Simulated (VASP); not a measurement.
# LiPb (P4mm) in VASP: a series of runs

The runs below take LiPb through single point, with r2SCAN.

All numbers are computed with VASP 6.6.1; they aren't measurements. Logs are shortened: lines on timing, memory, paths and dates and some standing lists are left out, and cuts for length are marked.

### 1 The cell of the first run

The structure is tetragonal, space group P4mm (No. 99). Conventional cell: a = 3.522 Å, b = 3.522 Å, c = 3.522 Å, α = 90.00°, β = 90.00°, γ = 90.00°. Within 3.7 Å of Li (site symmetry 4mm) lie 8 Pb at 2.82 to 3.32 Å and 6 Li at 3.52 Å. Within 3.7 Å of Pb (site symmetry 4mm) lie 8 Li at 2.82 to 3.32 Å and 6 Pb at 3.52 Å.

### 2 Single point, r2SCAN (all Pb atoms moved +0.438 Å, as atom 2 along Cartesian [1 0 0])

File POSCAR:

```
LiPb
1.0
    3.5220000000      0.0000000000      0.0000000000
    0.0000000000      3.5220000000      0.0000000000
    0.0000000000      0.0000000000      3.5220000000
Li Pb
1 1
Direct
    0.5000000000      0.5000000000      0.5000000000
    0.1242191936      0.0000000000      0.0000000000
```

File INCAR.step1:

```
SYSTEM = LiPb
PREC = Accurate ; ENCUT = 520
ISMEAR = 0 ; SIGMA = 0.15
LREAL = .False. ; LASPH = .True.
NELM = 100 ; NBANDS = 16
GGA = PE ; ALGO = Normal
EDIFF = 1E-4 ; LWAVE = .True.
LCHARG = .False.
```

File INCAR.step2:

```
SYSTEM = LiPb
PREC = Accurate ; ENCUT = 520
EDIFF = 1E-6 ; ISMEAR = 0
SIGMA = 0.15 ; LREAL = .False.
LASPH = .True. ; NELM = 100
ALGO = Normal ; ISIF = 2
LWAVE = .False. ; LCHARG = .False.
METAGGA = R2SCAN ; LMIXTAU = .True.
NBANDS = 16 ; ISTART = 1
```

File KPOINTS:

```
Automatic mesh
0
Gamma
  14 14 14
  0 0 0
```

Potentials or basis: VASP PAW PBE potentials, release 64 (Li_sv, Pb_d).

On the command line:

```console
$ cat potpaw_PBE.64/Li_sv/POTCAR potpaw_PBE.64/Pb_d/POTCAR > POTCAR
$ cp INCAR.step1 INCAR
$ mpirun -np 1 vasp_std > vasp.out
$ cp INCAR.step2 INCAR
$ mpirun -np 1 vasp_std > vasp.out
```

OUTCAR:

```text
SYSTEM = LiPb
   PREC = Accurate
   ENCUT = 520
   EDIFF = 1E-6
   ISMEAR = 0
   LREAL = .False.
   LASPH = .True.
   NELM = 100
   ISIF = 2
   METAGGA = R2SCAN
   ISTART = 1

 ion  position               nearest neighbor table
   1  0.500  0.500  0.500-   2 2.82   2 2.82   2 2.82   2 2.82   2 3.32   2 3.32   2 3.32   2 3.32

   2  0.124  0.000  0.000-   1 2.82   1 2.82   1 2.82   1 2.82   1 3.32   1 3.32   1 3.32   1 3.32

  LATTYP: Found a simple cubic cell.
 ALAT       =     3.5220000000

  Lattice vectors:

 A1 = (   3.5220000000,   0.0000000000,   0.0000000000)
 A2 = (   0.0000000000,   3.5220000000,   0.0000000000)
 A3 = (   0.0000000000,   0.0000000000,   3.5220000000)

Analysis of symmetry for initial positions (statically):
=====================================================================
 Subroutine PRICEL returns:
 Original cell was already a primitive cell.

 Routine SETGRP: Setting up the symmetry group for a
 simple cubic supercell.

 Subroutine GETGRP returns: Found  8 space group operations
 (whereof  8 operations were pure point group operations)
 out of a pool of 48 trial point group operations.

The static configuration has the point symmetry C_4v.

Analysis of symmetry for dynamics (positions and initial velocities):
=====================================================================
 Subroutine PRICEL returns:
 Original cell was already a primitive cell.

 Routine SETGRP: Setting up the symmetry group for a
 simple cubic supercell.

 Subroutine GETGRP returns: Found  8 space group operations
 (whereof  8 operations were pure point group operations)
 out of a pool of 48 trial point group operations.

The dynamic configuration has the point symmetry C_4v.

 Subroutine INISYM returns: Found  8 space group operations
 (whereof  8 operations are pure point group operations),
 and found     1 'primitive' translations

----------------------------------------------------------------------------------------

                                     Primitive cell

  volume of cell :      43.6886

  direct lattice vectors                    reciprocal lattice vectors
     3.522000000  0.000000000  0.000000000     0.283929585  0.000000000  0.000000000
     0.000000000  3.522000000  0.000000000     0.000000000  0.283929585  0.000000000
     0.000000000  0.000000000  3.522000000     0.000000000  0.000000000  0.283929585

  length of vectors
     3.522000000  3.522000000  3.522000000     0.283929585  0.283929585  0.283929585

  position of ions in fractional coordinates (direct lattice)
     0.500000000  0.500000000  0.500000000
     0.124219194  0.000000000  0.000000000

  ion indices of the primitive-cell ions
   primitive index   ion index
                 1           1
                 2           2

----------------------------------------------------------------------------------------

 KPOINTS: Automatic mesh

Automatic generation of k-mesh.
 Grid dimensions read from file:
 generate k-points for:   14   14   14

 Generating k-lattice:

  Cartesian coordinates                     Fractional coordinates (reciprocal lattice)
     0.020280685  0.000000000  0.000000000     0.071428571  0.000000000  0.000000000
     0.000000000  0.020280685  0.000000000     0.000000000  0.071428571  0.000000000
     0.000000000  0.000000000  0.020280685     0.000000000  0.000000000  0.071428571

  Length of vectors
     0.020280685  0.020280685  0.020280685

  Shift w.r.t. Gamma in fractional coordinates (k-lattice)
     0.000000000  0.000000000  0.000000000

 Subroutine IBZKPT returns following result:
 ===========================================

 Found    288 irreducible k-points:

 Following reciprocal coordinates:
            Coordinates               Weight
  0.000000  0.000000  0.000000      1.000000
  0.071429  0.000000  0.000000      2.000000
  0.000000  0.071429  0.000000      4.000000
  0.142857  0.000000  0.000000      2.000000
  0.000000  0.142857  0.000000      4.000000
  0.214286  0.000000  0.000000      2.000000
[... 16 lines left out ...]
  0.071429  0.000000  0.214286      8.000000
  0.285714  0.071429  0.000000      8.000000
 [... further k-points ...]
   k-points           NKPTS =    288   k-points in BZ     NKDIM =    288   number of bands    NBANDS=     16
   number of dos      NEDOS =    301   number of ions     NIONS =      2
   total plane-waves  NPLWV =  21952
   dimension x,y,z NGX =    28 NGY =   28 NGZ =   28
   dimension x,y,z NGXF=    56 NGYF=   56 NGZF=   56
   ions per type =               1   1
   NGX,Y,Z   is equivalent  to a cutoff of  13.22, 13.22, 13.22 a.u.
   NGXF,Y,Z  is equivalent  to a cutoff of  26.43, 26.43, 26.43 a.u.
 SYSTEM =  LiPb
   PREC   = accura    normal or accurate (medium, high low for compatibility)
   ISTART =      1    job   : 0-new  1-cont  2-samecut
   ICHARG =      0    charge: 1-file 2-atom 10-const
   ISPIN  =      1    spin polarized calculation?
   LNONCOLLINEAR =      F non collinear calculations
   LSORBIT =      F    spin-orbit coupling
   LASPH  =      T    aspherical Exc in radial PAW
   ENCUT  =  520.0 eV  38.22 Ry    6.18 a.u.   6.55  6.55  6.55*2*pi/ulx,y,z
   NELM   =    100;   NELMIN=  2; NELMDL=  0     # of ELM steps
   EDIFF  = 0.1E-05   stopping-criterion for ELM
   LREAL  =      F    real-space projection
[... 7 lines left out ...]
   TEBEG  =    0.0;   TEEND  =   0.0 temperature during run
   PSTRESS=    0.0 pullay stress
   NELECT =      17.0000    total number of electrons
   NUPDOWN=      -1.0000    fix difference up-down
   EMIN   =  10.00;   EMAX   =-10.00  energy-range for DOS
   EFERMI =   0.00;   METHOD = LEGACY
   ISMEAR =     0;   SIGMA  =   0.15  broadening in eV -4-tet -1-fermi 0-gaus
   EFERMI_NEDOS =   21; number of points for ismear=-14 and -15
   IALGO  =     38    algorithm
   IMIX   =      4    mixing-type and parameters
     AMIX     =   0.40;   BMIX     =  1.00
     AMIX_MAG =   1.60;   BMIX_MAG =  1.00
  volume/ion in A,a.u.               =      21.84       147.41
  Fermi-wavevector in a.u.,A,eV,Ry     =   1.195185  2.258572 19.435475  1.428467
  Thomas-Fermi vector in A             =   2.331157
   LORBIT       =      0    0 simple, 1 ext, 2 COOP (PROOUT), +10 PAW based schemes
   METAGGA = R2SCAN    functional components
   LHFCALC =     F    Hartree Fock is set to
   AEXX    =    0.0000 exact exchange contribution
   IVDW    =     0    specifies the selected vdW correction
   LEPSILON=     F    determine dielectric tensor
   LRPA    =     F    only Hartree local field effects (RPA)
 non-spin polarized calculation
 Gauss-broadening in eV      SIGMA  =   0.15
  energy-cutoff  :      520.00
  volume of cell :       43.69
 maximum number of plane-waves:      1208
 NGX is ok and might be reduce to    28
   NGX = 13   NGY = 13   NGZ = 13

 number of electron      17.0000015 magnetization

 Free energy of the ion-electron system (eV)
  ---------------------------------------------------
  ext. energy  EPLUGINS =         0.00000000
  ---------------------------------------------------
  free energy    TOTEN  =       -59.19132919 eV

  energy without entropy =      -59.18373777  energy(sigma->0) =      -59.18753348

 E-fermi :   5.6181     XC(G=0): -10.2115

 val. band max:        5.6156604783   @ k =   0.2143   0.2143   0.2143
 cond. band min:       5.6203374101   @ k =   0.5000   0.4286   0.3571
 fundamental gap:      0.0046769318
 Fermi energy:         5.6180920221

 k-point     1 :       0.0000    0.0000    0.0000
  band No.  band energies     occupation
      1     -42.8933      2.00000
      2     -11.9205      2.00000
      3     -11.9189      2.00000
      4     -11.6503      2.00000
      5     -11.6366      2.00000
      6     -11.6366      2.00000
[... 8 lines left out ...]
     15      19.8797      0.00000
     16      20.7398      0.00000

 k-point     2 :       0.0714    0.0000    0.0000
  band No.  band energies     occupation
      1     -42.8933      2.00000
      2     -11.9197      2.00000
      3     -11.9068      2.00000
      4     -11.6500      2.00000
      5     -11.6410      2.00000
      6     -11.6410      2.00000
[... 8 lines left out ...]
     15      19.5397      0.00000
     16      20.3800      0.00000

 k-point     3 :       0.0000    0.0714    0.0000
  band No.  band energies     occupation
      1     -42.8933      2.00000
      2     -11.9185      2.00000
      3     -11.9076      2.00000
      4     -11.6550      2.00000
      5     -11.6410      2.00000
      6     -11.6362      2.00000
[... 8 lines left out ...]
     15      19.5659      0.00000
     16      20.2318      0.00000

 k-point     4 :       0.1429    0.0000    0.0000
  band No.  band energies     occupation
      1     -42.8931      2.00000
      2     -11.9173      2.00000
      3     -11.8730      2.00000
      4     -11.6533      2.00000
      5     -11.6533      2.00000
      6     -11.6489      2.00000
[... 8 lines left out ...]
     15      18.5873      0.00000
     16      19.6607      0.00000

 k-point     5 :       0.0000    0.1429    0.0000
  band No.  band energies     occupation
      1     -42.8930      2.00000
      2     -11.9161      2.00000
      3     -11.8727      2.00000
      4     -11.6679      2.00000
      5     -11.6530      2.00000
      6     -11.6350      2.00000
[... 8 lines left out ...]
     15      18.7280      0.00000
     16      19.3207      0.00000

 k-point     6 :       0.2143    0.0000    0.0000
  band No.  band energies     occupation
      1     -42.8928      2.00000
      2     -11.9139      2.00000
      3     -11.8245      2.00000
      4     -11.6711      2.00000
      5     -11.6711      2.00000
      6     -11.6473      2.00000
[... 8 lines left out ...]
     15      17.4052      0.00000
     16      18.8465      0.00000

 k-point     7 :       0.0000    0.2143    0.0000
  band No.  band energies     occupation
      1     -42.8927      2.00000
      2     -11.9126      2.00000
      3     -11.8225      2.00000
      4     -11.6865      2.00000
      5     -11.6705      2.00000
      6     -11.6334      2.00000
[... 8 lines left out ...]
     15      17.5535      0.00000
     16      18.6127      0.00000

 k-point     8 :       0.2857    0.0000    0.0000
  band No.  band energies     occupation
      1     -42.8925      2.00000
      2     -11.9102      2.00000
      3     -11.7710      2.00000
      4     -11.6907      2.00000
      5     -11.6907      2.00000
      6     -11.6456      2.00000
[... 8 lines left out ...]
     15      16.8622      0.00000
     16      17.7530      0.00000

 k-point     9 :       0.0000    0.2857    0.0000
  band No.  band energies     occupation
      1     -42.8924      2.00000
      2     -11.9087      2.00000
      3     -11.7673      2.00000
      4     -11.7070      2.00000
      5     -11.6897      2.00000
      6     -11.6316      2.00000
[... 8 lines left out ...]
     15      17.3186      0.00000
     16      17.7379      0.00000
[... 172 lines left out ...]
 k-point    19 :       0.0000    0.1429    0.0714
  band No.  band energies     occupation
      1     -42.8930      2.00000
      2     -11.9068      2.00000
      3     -11.8683      2.00000
      4     -11.6728      2.00000
      5     -11.6526      2.00000
      6     -11.6394      2.00000
[... 8 lines left out ...]
     15      18.8501      0.00000
     16      19.2982      0.00000

 k-point    20 :       0.0714    0.0000    0.1429
  band No.  band energies     occupation
      1     -42.8930      2.00000
      2     -11.9078      2.00000
      3     -11.8678      2.00000
      4     -11.6675      2.00000
      5     -11.6577      2.00000
      6     -11.6394      2.00000
[... 8 lines left out ...]
     15      18.3253      0.00000
     16      19.1291      0.00000

 k-point    21 :       0.2143    0.0714    0.0000
  band No.  band energies     occupation
      1     -42.8927      2.00000
      2     -11.9049      2.00000
      3     -11.8197      2.00000
      4     -11.6760      2.00000
      5     -11.6706      2.00000
      6     -11.6518      2.00000
[... 8 lines left out ...]
     15      17.3891      0.00000
     16      18.8863      0.00000

 k-point    22 :       0.0000    0.2143    0.0714
  band No.  band energies     occupation
      1     -42.8926      2.00000
      2     -11.9031      2.00000
      3     -11.8181      2.00000
      4     -11.6916      2.00000
      5     -11.6700      2.00000
      6     -11.6377      2.00000
[... 8 lines left out ...]
     15      17.6635      0.00000
     16      18.8131      0.00000

 k-point    23 :       0.0714    0.0000    0.2143
  band No.  band energies     occupation
      1     -42.8927      2.00000
      2     -11.9039      2.00000
      3     -11.8178      2.00000
      4     -11.6860      2.00000
      5     -11.6754      2.00000
      6     -11.6377      2.00000
[... 8 lines left out ...]
     15      17.1479      0.00000
     16      18.4972      0.00000

 k-point    24 :       0.2857    0.0714    0.0000
  band No.  band energies     occupation
      1     -42.8924      2.00000
      2     -11.9010      2.00000
      3     -11.7661      2.00000
      4     -11.6959      2.00000
      5     -11.6902      2.00000
      6     -11.6500      2.00000
[... 8 lines left out ...]
     15      17.0527      0.00000
     16      18.4945      0.00000

 [... further k-points ...]

------------------------ aborting loop because EDIFF is reached ----------------------------------------

  FORCE on cell =-STRESS in cart. coord.  units (eV):
  Direction    XX          YY          ZZ          XY          YZ          ZX
  --------------------------------------------------------------------------------------
  -------------------------------------------------------------------------------------
  Total        0.0498455      0.5921683      0.5921683      0.0000000      0.0000000      0.0000000
  in kB        1.8279657     21.7163920     21.7163920      0.0000000      0.0000000      0.0000000
  external PRESSURE =      15.0869166 kB  Pullay stress =       0.0000000 kB

 VOLUME and BASIS-vectors are now :
 -----------------------------------------------------------------------------
  energy-cutoff  :      520.00
  volume of cell :       43.69
      direct lattice vectors                 reciprocal lattice vectors
     3.522000000  0.000000000  0.000000000     0.283929585  0.000000000  0.000000000
     0.000000000  3.522000000  0.000000000     0.000000000  0.283929585  0.000000000
     0.000000000  0.000000000  3.522000000     0.000000000  0.000000000  0.283929585

 POSITION                                       TOTAL-FORCE (eV/Angst)
 -----------------------------------------------------------------------------------
      1.76100      1.76100      1.76100         0.609620     -0.000000      0.000000
      0.43750      0.00000      0.00000        -0.609620      0.000000     -0.000000
 -----------------------------------------------------------------------------------
    total drift:                               -0.037120      0.000000     -0.000000

  FREE ENERGIE OF THE ION-ELECTRON SYSTEM (eV)
  ---------------------------------------------------
  free  energy   TOTEN  =       -59.1913291900 eV

  energy  without entropy=      -59.1837377695  energy(sigma->0) =      -59.18753348
```

Wall time 5.4 min (1 thread of Intel Xeon 6975P-C (Granite Rapids), shared host); peak memory 0.31 GiB.

Results:

| Property | Result |
| --- | --- |
| Free energy | -59.1913 eV |
| Largest force | 0.610 eV/Å |
| Band gap on the k mesh | zero (an odd number of electrons rules out a gap without spin polarisation) |

Forces in eV/Å, atoms in the order of the input:
```
Li   0.610  0.000  0.000
Pb  -0.610  0.000  0.000
```

Caveat: the cell differs from its parent crystal (all Pb atoms moved +0.438 Å, as atom 2 along Cartesian [1 0 0]); the cutoff is under 1.25 times the usual one of these potentials, so pressure, stress and relaxed cells hold a basis-set (Pulay) error; the PAW data sets were made with another functional, which shifts forces and pressure a little; spin-orbit coupling is left out, which moves the levels of the heavy elements.

(Continued in part 2 of 2.)
